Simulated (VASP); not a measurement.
## CsO2: free energy less that at the narrowest width against gaussian width σ, fitted and tested on a withheld row

System: CsO2, 1 Cs and 2 O in the cell, space group I4/mmm. From the study “CsO2: convergence with the smearing and SCF threshold”.

Method: convergence of r2SCAN results with the smearing; plane waves and PAW (VASP 6.6.1).

One cell and one 7×7×7 mesh.

Results; the value marked ? is withheld:

```csv
Gaussian width σ (eV),free energy less that at the narrowest width (meV/atom)
0.01,0.0
0.05,-2.2
0.1,-8.4
0.2,?
0.5,-102.1
```

Q: Choose a law, fit it, and give the withheld free energy less that at the narrowest width (gaussian width σ = 0.2 eV).

**Law.** In a metal whose density of states N is smooth at the Fermi level, smearing lowers the free energy by N σ²/4; the slope and curvature of N add a term in σ⁴, so the fit is a parabola in s = σ². In symbols, F = c0 + c1 s + c2 s², with free energy less that at the narrowest width in meV/atom.

**Fit.** Least squares on 4 rows gives c0 = 0.025956, c1 = -862.776 and c2 = 1817.09.

```
Gaussian width σ (eV)         s  computed      fit  computed − fit
                 0.01  1.000e-4       0.0    -0.06            0.06
                 0.05    0.0025      -2.2    -2.12           -0.08
                  0.1      0.01      -8.4    -8.42            0.02
                  0.5      0.25    -102.1  -102.10            0.00
```

The linear term gives N = 3.5 states per eV and atom, an average over the width; on a finite mesh the narrowest widths see single levels, not a smooth N.

**Prediction.** At gaussian width σ = 0.2 eV, s = 0.04, so the law predicts -31.58 meV/atom. The computed value is -27.4 meV/atom, 4.18 above the prediction (13.2 % of it). The row lies between fitted rows, so this is an interpolation.

So the prediction fails: the law follows the fitted rows but not this one.

Wall times in the study that this comes from, which may hold more runs than are used here (VASP, SCF, r2SCAN, CsO2, 3 atoms, k-mesh 7×7×7, cutoff 520 eV): 11 runs, 51 s each, on 4 MPI ranks of AMD EPYC 7R43 (Zen 3), shared host.

[Lines on the potential files, build, host, timing and source positions are cut from VASP's logs without a mark.]

[Logs are printed without paths, hosts, clocks, repeated set-up lines and the standing remarks that a program may print on its own settings, such as how far it seeks lower states.]

[Hosts, paths, dates, database ids (printed as entryN), source tags and the programs' standing remarks are cut or masked in the printed files.]

[A measured line is paired with the nearest computed mode of its activity, which favours agreement.]

[In band tables of VASP the shares of atoms and orbitals are scaled to a sum of 1 inside the atoms' spheres.]
